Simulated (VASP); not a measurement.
Input of a VASP 6.6.1 run:

Contents of INCAR:

```
PREC = Accurate ; ENCUT = 520
EDIFF = 1E-7 ; ISMEAR = 0
SIGMA = 0.1 ; LREAL = Auto
LASPH = T ; NELM = 100
ALGO = Fast ; ISIF = 2
LWAVE = F ; LCHARG = T
GGA = PE ; LELF = T
LVHAR = T ; NBANDS = 97
```

Contents of KPOINTS:

```
regular mesh
0
Gamma
  2 2 2
```

File POSCAR:

```
Ca4Zn7Sb8
1.0
    8.9944926200      0.0000003600      0.0000000000
   -4.4972460000      7.7894592800      0.0000000000
    0.0000000000      0.0000000000      7.5585330000
Zn Ca Sb
7 4 8
Direct
    0.1753877635      0.3371816762      0.6424005822
    0.3399174842      0.1610128293      0.3720643940
    0.3399173860      0.6778745081      0.3720651878
    0.6591994083      0.3384253859      0.6314873534
    0.8239857452      0.1614758686      0.3525401027
    0.6592029421      0.8197563570      0.6314870888
    0.9426427888      0.7207974853      0.4576952962
    0.0007469128      0.0103650326     -0.0006437757
    0.0007480589      0.4893566887     -0.0006436434
    0.5163524600      0.0076636660      0.0016603751
    0.4842340201      0.4916022651     -0.0056346913
    0.1695330552      0.3342520765      0.2678035539
    0.3262510866      0.1497976741      0.7353761636
    0.1817514373      0.8403614037      0.2278783462
    0.3262527787      0.6754294096      0.7353762959
    0.6754353801      0.3519575183      0.2635772047
    0.8303361530      0.1646561918      0.7282534852
    0.6754333000      0.8224473005      0.2635742941
    0.8278708743      0.6634236750      0.7736304121
```

Potentials or basis: VASP PAW PBE potentials, release 64 (Zn, Ca_sv, Sb).

The run is started by

```sh
$ cat potpaw_PBE.64/Zn/POTCAR potpaw_PBE.64/Ca_sv/POTCAR potpaw_PBE.64/Sb/POTCAR > POTCAR
$ mpirun -np 1 vasp_std > vasp.out
```

**Question.** What does it give for the pressure?

**Answer.** -0.9 GPa.

**Question.** Predict the band gap on the k mesh.

**Answer.** None (metal or under the smearing width).

**Question.** What does it give for the largest force?

**Answer.** 0.443 eV/Å.

Stress tensor (GPa, compression positive):
```
-0.57  0.51 -0.40
 0.51 -1.16 -0.23
-0.40 -0.23 -0.94
```

Caveat: the k mesh is coarse (spacing up to 0.42 Å⁻¹), so the values aren't converged. The run has no spin-orbit coupling, so splittings on Sb are missing.

Run time: the PBE single point behind this (19 atoms in its input) needed 19 min (wall time) on one MPI rank of Intel Xeon Platinum 8488C (Sapphire Rapids). The host was shared with other jobs.
